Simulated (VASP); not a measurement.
# Gap of CeO2, level by level, part 6 of 7

How does the gap of CeO2 depend on the functional? The start cell is built, not measured: it takes the structure of COD entry 9009016, HfO2 (space group 225 there), with some of its atoms replaced by other elements, volume scaled by an estimate. LASPH is on for some levels and off for others; the table marks which.

VASP 6.6.1, plane waves and PAW; the level of theory is named at each step.

Still holding for the runs below: Spin-orbit coupling is off here; with elements this heavy it splits and shifts levels by tenths of an eV or more.

So far, least gap on mesh and path (eV): step 4 (bands, level PBE) 1.85; step 5 (bands, level LDA) 1.81; step 6 (bands, level PBEsol) 1.85; step 7 (bands, level r2SCAN) 2.10; step 8 (bands, level TB-mBJ) 1.99. The relaxed cell has a = 5.468 Å (conventional setting).

## Step 10: Bands with HSE06

This step: HSE06, spin-polarised from a ferromagnetic start (one magnetic atom a cell); plane waves and PAW (Ce, O) (VASP 6.6.1).

HSE06 mixes in a quarter of exact exchange at short range, at far higher cost; in semiconductors this cures much of the gap error, while metals seldom gain.

Contents of INCAR:

```
SYSTEM = CeO2
PREC = Accurate
ENCUT = 520
EDIFF = 1E-06
NELM = 100
ISMEAR = 0
SIGMA = 0.02
LREAL = .FALSE.
ALGO = Normal
LHFCALC = .TRUE.
AEXX = 0.25
GGA = PE
HFSCREEN = 0.2
LASPH = .TRUE.
NBANDS = 19
ISPIN = 2
MAGMOM = 1 0 0
LMAXMIX = 6
PRECFOCK = Fast
LORBIT = 11
LWAVE = .FALSE.
LCHARG = .FALSE.
KPAR = 4
```

Contents of POSCAR:

```
CeO2
1.0
    0.0000000000      2.7339160838      2.7339160838
    2.7339160838      0.0000000000      2.7339160838
    2.7339160838      2.7339160838      0.0000000000
Ce O
1 2
Direct
    0.0000000000      0.0000000000      0.0000000000
    0.2500000000      0.2500000000      0.2500000000
    0.7500000000      0.7500000000      0.7500000000
```

Contents of KPOINTS:

```
Automatic mesh
0
Gamma
4 4 4
0 0 0
```

Contents of KPOINTS_OPT:

```
Line mode
6
Line-mode
Reciprocal
  0.00000000   0.00000000   0.00000000 GAMMA
  0.50000000   0.00000000   0.50000000 X

  0.50000000   0.00000000   0.50000000 X
  0.50000000   0.25000000   0.75000000 W

  0.50000000   0.25000000   0.75000000 W
  0.37500000   0.37500000   0.75000000 K

  0.37500000   0.37500000   0.75000000 K
  0.00000000   0.00000000   0.00000000 GAMMA

  0.00000000   0.00000000   0.00000000 GAMMA
  0.50000000   0.50000000   0.50000000 L

  0.50000000   0.50000000   0.50000000 L
  0.62500000   0.25000000   0.62500000 U

  0.62500000   0.25000000   0.62500000 U
  0.50000000   0.25000000   0.75000000 W

  0.50000000   0.25000000   0.75000000 W
  0.50000000   0.50000000   0.50000000 L

  0.50000000   0.50000000   0.50000000 L
  0.37500000   0.37500000   0.75000000 K

  0.62500000   0.25000000   0.62500000 U
  0.50000000   0.00000000   0.50000000 X
```

PAW data sets: Ce and O (PBE family, release 64).

The run starts from files that an earlier step left in the folder.

On the command line:

```console
mpirun -np 4 vasp_std
```

Numbers of over 12 decimals in the logs are rounded to 6 here.

The log of the run:

```text
[banner, memory and clock lines left out]
running    4 mpi-ranks, on    1 nodes
[...]
LDA part: xc-table for (Slater+PW92), standard interpolation
 found WAVECAR, reading the header
 POSCAR, INCAR and KPOINTS ok, starting setup
[...]
reading WAVECAR
 the WAVECAR file was read successfully
 initial charge from wavefunction
 entering main loop
       N       E                     dE             d eps       ncg     rms          rms(c)
DAV:   1    -0.326870166921E+02   -0.32687E+02   -0.19187E+00   720   0.288E+01    0.828E+00
DAV:   2    -0.321586841054E+02    0.52833E+00   -0.16112E+00   688   0.151E+01    0.148E+00
DAV:   3    -0.322293704319E+02   -0.70686E-01   -0.12929E-01   830   0.353E+00    0.109E+00
DAV:   4    -0.322139692098E+02    0.15401E-01   -0.14310E-01   824   0.420E+00    0.921E-01
[...]
DAV:  10    -0.322150201736E+02    0.19967E-05   -0.18685E-05   704   0.651E-02    0.305E-02
DAV:  11    -0.322150221743E+02   -0.20007E-05   -0.35102E-06   720   0.130E-02    0.191E-02
DAV:  12    -0.322150226108E+02   -0.43652E-06   -0.10466E-06   387   0.160E-02
   1 F= -.32215023E+02 E0= -.32215023E+02  d E =-.682795E-19  mag=    -0.0000
 Start KPOINTS_OPT (optional k-point list driver)
k-point batch [1-8\60]
       N       E                     dE             ncg
DAV:   1     0.655981691263E+03   -0.37592E+04      648
DAV:   2    -0.882630098181E+03   -0.15386E+04      678
DAV:   3    -0.124726937734E+04   -0.36464E+03      776
DAV:   4    -0.128653153052E+04   -0.39262E+02      883
[...]
DAV:   8    -0.128812297785E+04   -0.27733E-03     1019
DAV:   9    -0.128812299012E+04   -0.12270E-04      712
DAV:  10    -0.128812299068E+04   -0.55983E-06      454
[...]
k-point batch [57-60\60]
       N       E                     dE             ncg
DAV:   1     0.393709668426E+04   -0.34861E+04      312
DAV:   2     0.319291319201E+04   -0.74418E+03      330
DAV:   3     0.300697608325E+04   -0.18594E+03      409
DAV:   4     0.297874636671E+04   -0.28230E+02      446
[...]
DAV:   8     0.297674700015E+04   -0.26585E-03      525
DAV:   9     0.297674698632E+04   -0.13827E-04      355
DAV:  10     0.297674698585E+04   -0.47555E-06      240
```

The job ended after 28 min (4 MPI ranks of AMD EPYC 7R43, shared host; peak memory 1.1 GiB).

Parts of OUTCAR (step 10):

```text
 POSITION                                       TOTAL-FORCE (eV/Angst)
 -----------------------------------------------------------------------------------
      0.00000      0.00000      0.00000         0.000000     -0.000000     -0.000000
      1.36696      1.36696      1.36696        -0.000000      0.000000     -0.000000
      4.10087      4.10087      4.10087        -0.000000      0.000000      0.000000
 -----------------------------------------------------------------------------------
    total drift:                               -0.000004      0.000004     -0.000006

  FREE ENERGIE OF THE ION-ELECTRON SYSTEM (eV)
  ---------------------------------------------------
  free  energy   TOTEN  =       -32.2150226108 eV

  energy  without entropy=      -32.2150226108  energy(sigma->0) =      -32.21502261

 magnetization (x)
# of ion       s       p       d       f       tot
--------------------------------------------------
    1       -0.000  -0.000   0.000  -0.000  -0.000
    2       -0.000   0.000   0.000   0.000  -0.000
    3       -0.000   0.000   0.000   0.000  -0.000
--------------------------------------------------
tot         -0.000  -0.000   0.000  -0.000  -0.000

[... 1 part as in an earlier step ...]

[... 2 further parts left out ...]
[key lines of the parts left out:]
E-fermi :   4.3133
```

The k-mesh is coarse for exact exchange; levels may shift by about 0.1 eV on a finer one.

Both spin channels agree. Electronic bands along the path, in eV, zero at the valence-band top; v1 is the highest filled band, c1 the lowest empty one:

| point | v4 | v3 | v2 | v1 | c1 | c2 | c3 | c4 |
| --- | --- | --- | --- | --- | --- | --- | --- | --- |
| Γ | -4.14 | -0.57 | -0.57 | -0.57 | 3.86 | 3.92 | 3.92 | 3.92 |
| 0.60 of the way | -2.80 | -1.95 | -0.24 | -0.24 | 3.69 | 3.84 | 3.84 | 3.90 |
| X | -1.40 | -0.83 | -0.83 | -0.58 | 3.60 | 3.64 | 3.64 | 3.81 |
| 0.60 of the way | -1.32 | -1.00 | -0.78 | -0.63 | 3.57 | 3.67 | 3.71 | 3.83 |
| W | -1.18 | -1.18 | -0.71 | -0.70 | 3.53 | 3.70 | 3.70 | 3.97 |
| 0.40 of the way | -1.30 | -1.29 | -0.72 | -0.54 | 3.54 | 3.69 | 3.73 | 3.89 |
| K | -1.49 | -1.47 | -0.75 | -0.36 | 3.55 | 3.69 | 3.77 | 3.81 |
| 0.60 of the way | -2.86 | -1.33 | -1.06 | -0.24 | 3.78 | 3.87 | 3.94 | 3.94 |
| Γ | -4.14 | -0.57 | -0.57 | -0.57 | 3.86 | 3.92 | 3.92 | 3.92 |
| 0.40 of the way | -3.19 | -0.91 | -0.73 | -0.73 | 3.86 | 3.86 | 3.90 | 3.92 |
| L | -1.44 | -1.33 | -0.86 | -0.86 | 3.44 | 3.72 | 3.72 | 3.93 |
| 0.40 of the way | -2.05 | -1.28 | -0.96 | -0.36 | 3.47 | 3.71 | 3.76 | 3.92 |
| U | -1.49 | -1.47 | -0.75 | -0.36 | 3.55 | 3.69 | 3.77 | 3.81 |
| 0.40 of the way | -1.40 | -1.36 | -0.73 | -0.45 | 3.55 | 3.69 | 3.74 | 3.85 |
| W | -1.18 | -1.18 | -0.71 | -0.70 | 3.53 | 3.70 | 3.70 | 3.97 |
| 0.40 of the way | -2.12 | -1.12 | -0.96 | -0.26 | 3.52 | 3.70 | 3.79 | 3.90 |
| L | -1.44 | -1.33 | -0.86 | -0.86 | 3.44 | 3.72 | 3.72 | 3.93 |
| 0.40 of the way | -2.05 | -1.28 | -0.96 | -0.36 | 3.47 | 3.71 | 3.76 | 3.92 |
| K | -1.49 | -1.47 | -0.75 | -0.36 | 3.55 | 3.69 | 3.77 | 3.81 |
| jump to U | -1.49 | -1.47 | -0.75 | -0.36 | 3.55 | 3.69 | 3.77 | 3.81 |
| 0.40 of the way | -1.43 | -1.09 | -0.68 | -0.58 | 3.60 | 3.66 | 3.67 | 3.81 |
| X | -1.40 | -0.83 | -0.83 | -0.58 | 3.60 | 3.64 | 3.64 | 3.81 |

Of the projections kept (Ce, O), the largest for each band there; the rest of the weight can lie on other orbitals:

| point | v4 | v3 | v2 | v1 | c1 | c2 | c3 | c4 |
| --- | --- | --- | --- | --- | --- | --- | --- | --- |
| Γ | O 0.72 | O 0.76 | O 0.76 | O 0.76 | Ce 0.99 | Ce 1.00 | Ce 1.00 | Ce 1.00 |
| X | O 0.76 | O 0.85 | O 0.85 | O 0.74 | Ce 1.00 | Ce 1.00 | Ce 1.00 | Ce 1.00 |
| W | O 0.79 | O 0.79 | O 0.75 | O 0.84 | Ce 1.00 | Ce 1.00 | Ce 1.00 | Ce 0.97 |
| K | O 0.80 | O 0.76 | O 0.75 | O 0.86 | Ce 1.00 | Ce 1.00 | Ce 0.98 | Ce 0.99 |
| Γ | O 0.72 | O 0.76 | O 0.76 | O 0.76 | Ce 0.99 | Ce 1.00 | Ce 1.00 | Ce 1.00 |
| L | O 0.75 | O 0.91 | O 0.77 | O 0.77 | Ce 1.00 | Ce 1.00 | Ce 1.00 | Ce 1.00 |

The gap is 3.44 eV, indirect. Against PBE that is +1.58 eV; this run took 20 times the core time, on fewer points of the path.

## Step 11: Bands with TPSS

This step: TPSS, spin-polarised from a ferromagnetic start (one magnetic atom a cell); plane waves and PAW (Ce, O) (VASP 6.6.1).

TPSS is an older meta-GGA.

Contents of INCAR:

```
SYSTEM = CeO2
PREC = Accurate
ENCUT = 520
EDIFF = 1E-06
NELM = 100
ISMEAR = 0
SIGMA = 0.02
LREAL = .FALSE.
ALGO = Normal
METAGGA = TPSS
LASPH = .TRUE.
NBANDS = 26
ISPIN = 2
MAGMOM = 1 0 0
LMAXMIX = 6
LORBIT = 11
LWAVE = .FALSE.
LCHARG = .FALSE.
KPAR = 4
```

POSCAR is that of step 10.

KPOINTS is that of step 10.

KPOINTS_OPT: that of step 10 with these lines changed.

```diff
@@ -1,3 +1,3 @@
 Line mode
-6
+16
 Line-mode
```

On the command line:

```console
mpirun -np 4 vasp_std
```

The log of the run:

```text
[... set-up lines as in an earlier step ...]
 entering main loop
       N       E                     dE             d eps       ncg     rms          rms(c)
DAV:   1     0.225694765266E+03    0.22569E+03   -0.10432E+04   962   0.119E+03
DAV:   2     0.138783896446E+02   -0.21182E+03   -0.16904E+03   996   0.285E+02
DAV:   3    -0.163194175429E+02   -0.30198E+02   -0.28336E+02   980   0.114E+02
DAV:   4    -0.177128692881E+02   -0.13935E+01   -0.13730E+01  1268   0.263E+01
[...]
DAV:  18    -0.380245209469E+02    0.60912E-05   -0.27001E-05   870   0.398E-02    0.311E-02
DAV:  19    -0.380245197268E+02    0.12201E-05   -0.28168E-06  1034   0.115E-02    0.128E-02
DAV:  20    -0.380245195325E+02    0.19430E-06   -0.26425E-06   770   0.158E-02
   1 F= -.38024520E+02 E0= -.38024520E+02  d E =-.203203E-11  mag=    -0.0000
 Start KPOINTS_OPT (optional k-point list driver)
k-point batch [1-8\160]
       N       E                     dE             ncg
DAV:   1     0.747434385244E+03   -0.38363E+03      904
DAV:   2    -0.819399284568E+03   -0.15668E+04      904
DAV:   3    -0.101036819195E+04   -0.19097E+03     1002
DAV:   4    -0.101547090754E+04   -0.51027E+01     1332
DAV:   5    -0.101560390683E+04   -0.13300E+00     1138
DAV:   6    -0.101560455933E+04   -0.65250E-03     1226
DAV:   7    -0.101560456508E+04   -0.57499E-05     1116
DAV:   8    -0.101560456547E+04   -0.38430E-06      800
[...]
k-point batch [153-160\160]
       N       E                     dE             ncg
DAV:   1     0.624133754714E+03   -0.68545E+04      906
DAV:   2    -0.754984406788E+03   -0.13791E+04      856
DAV:   3    -0.957802743531E+03   -0.20282E+03     1080
DAV:   4    -0.963748430019E+03   -0.59457E+01     1136
DAV:   5    -0.964042340157E+03   -0.29391E+00     1368
DAV:   6    -0.964045284998E+03   -0.29448E-02     1134
DAV:   7    -0.964045310465E+03   -0.25467E-04     1328
DAV:   8    -0.964045310676E+03   -0.21151E-06      684
```

Wall time 6.9 min (4 MPI ranks); peak memory 0.74 GiB; 27 min of CPU time.

OUTCAR, selected parts (step 11):

```text
  Total       -0.5209648     -0.5209648     -0.5209648     -0.0000000      0.0000000     -0.0000000
  in kB      -20.4236540    -20.4236540    -20.4236540     -0.0000000      0.0000000     -0.0000000
  external PRESSURE =     -20.4236540 kB  Pullay stress =       0.0000000 kB

 POSITION                                       TOTAL-FORCE (eV/Angst)
 -----------------------------------------------------------------------------------
      0.00000      0.00000      0.00000        -0.000000      0.000000     -0.000000
      1.36696      1.36696      1.36696         0.000000      0.000000      0.000000
      4.10087      4.10087      4.10087        -0.000000     -0.000000     -0.000000
 -----------------------------------------------------------------------------------
    total drift:                                0.000000     -0.000000      0.000000

  FREE ENERGIE OF THE ION-ELECTRON SYSTEM (eV)
  ---------------------------------------------------
  free  energy   TOTEN  =       -38.0245195325 eV

  energy  without entropy=      -38.0245195325  energy(sigma->0) =      -38.02451953

[... 3 parts as in an earlier step ...]

[... 1 further part left out ...]
[key lines of the parts left out:]
E-fermi :   5.0216
```

At this level the cell is under a tension of 2.0 GPa, so at these settings it is away from equilibrium.

Both spin channels agree. Electronic bands along the path, in eV, zero at the valence-band top; v1 is the highest filled band, c1 the lowest empty one:

| point | v4 | v3 | v2 | v1 | c1 | c2 | c3 | c4 |
| --- | --- | --- | --- | --- | --- | --- | --- | --- |
| Γ | -3.76 | -0.58 | -0.58 | -0.58 | 2.29 | 2.29 | 2.29 | 2.48 |
| 0.53 of the way | -2.56 | -2.10 | -0.25 | -0.25 | 2.13 | 2.29 | 2.29 | 2.36 |
| X | -1.25 | -0.73 | -0.73 | -0.56 | 2.02 | 2.08 | 2.08 | 2.23 |
| 0.47 of the way | -1.21 | -0.84 | -0.71 | -0.58 | 2.05 | 2.10 | 2.10 | 2.24 |
| W | -1.06 | -1.06 | -0.67 | -0.61 | 2.02 | 2.14 | 2.14 | 2.38 |
| 0.47 of the way | -1.20 | -1.18 | -0.69 | -0.43 | 2.02 | 2.12 | 2.16 | 2.30 |
| K | -1.35 | -1.32 | -0.70 | -0.30 | 2.03 | 2.12 | 2.18 | 2.24 |
| 0.53 of the way | -2.27 | -1.42 | -1.09 | -0.19 | 2.15 | 2.24 | 2.32 | 2.51 |
| Γ | -3.76 | -0.58 | -0.58 | -0.58 | 2.29 | 2.29 | 2.29 | 2.48 |
| 0.47 of the way | -2.63 | -0.95 | -0.74 | -0.74 | 2.23 | 2.23 | 2.30 | 2.46 |
| L | -1.28 | -1.20 | -0.80 | -0.80 | 1.95 | 2.14 | 2.14 | 2.30 |
| 0.47 of the way | -1.97 | -1.11 | -0.91 | -0.26 | 1.98 | 2.13 | 2.19 | 2.30 |
| U | -1.35 | -1.32 | -0.70 | -0.30 | 2.03 | 2.12 | 2.18 | 2.24 |
| 0.47 of the way | -1.23 | -1.20 | -0.69 | -0.40 | 2.02 | 2.12 | 2.16 | 2.29 |
| W | -1.06 | -1.06 | -0.67 | -0.61 | 2.02 | 2.14 | 2.14 | 2.38 |
| 0.47 of the way | -2.04 | -1.04 | -0.90 | -0.21 | 2.00 | 2.13 | 2.22 | 2.29 |
| L | -1.28 | -1.20 | -0.80 | -0.80 | 1.95 | 2.14 | 2.14 | 2.30 |
| 0.47 of the way | -1.97 | -1.11 | -0.91 | -0.26 | 1.98 | 2.13 | 2.19 | 2.30 |
| K | -1.35 | -1.32 | -0.70 | -0.30 | 2.03 | 2.12 | 2.18 | 2.24 |
| jump to U | -1.35 | -1.32 | -0.70 | -0.30 | 2.03 | 2.12 | 2.18 | 2.24 |
| 0.47 of the way | -1.28 | -0.93 | -0.64 | -0.54 | 2.06 | 2.08 | 2.10 | 2.23 |
| X | -1.25 | -0.73 | -0.73 | -0.56 | 2.02 | 2.08 | 2.08 | 2.23 |

Of the projections kept (Ce, O), the largest for each band there; the rest of the weight can lie on other orbitals:

| point | v4 | v3 | v2 | v1 | c1 | c2 | c3 | c4 |
| --- | --- | --- | --- | --- | --- | --- | --- | --- |
| Γ | O 0.73 | O 0.70 | O 0.70 | O 0.70 | Ce 1.00 | Ce 1.00 | Ce 1.00 | Ce 0.99 |
| X | O 0.74 | O 0.85 | O 0.85 | O 0.69 | Ce 1.00 | Ce 1.00 | Ce 1.00 | Ce 1.00 |
| W | O 0.78 | O 0.78 | O 0.71 | O 0.85 | Ce 1.00 | Ce 1.00 | Ce 1.00 | Ce 0.95 |
| K | O 0.80 | O 0.74 | O 0.71 | O 0.86 | Ce 1.00 | Ce 1.00 | Ce 0.98 | Ce 0.99 |
| Γ | O 0.73 | O 0.70 | O 0.70 | O 0.70 | Ce 1.00 | Ce 1.00 | Ce 1.00 | Ce 0.99 |
| L | O 0.74 | O 0.92 | O 0.72 | O 0.72 | Ce 1.00 | Ce 1.00 | Ce 1.00 | Ce 1.00 |

The gap is 1.95 eV, indirect. Against PBE that is +0.10 eV; this run took 4.9 times the core time.

(Continued in part 7 of 7.)

[Lines on the potential files, build, host, timing and source positions are cut from VASP's logs without a mark.]

[Logs are printed without paths, hosts, clocks, repeated set-up lines and the standing remarks that a program may print on its own settings, such as how far it seeks lower states.]

[Hosts, paths, dates, database ids (printed as entryN), source tags and the programs' standing remarks are cut or masked in the printed files.]

[A measured line is paired with the nearest computed mode of its activity, which favours agreement.]

[In band tables of VASP the shares of atoms and orbitals are scaled to a sum of 1 inside the atoms' spheres.]
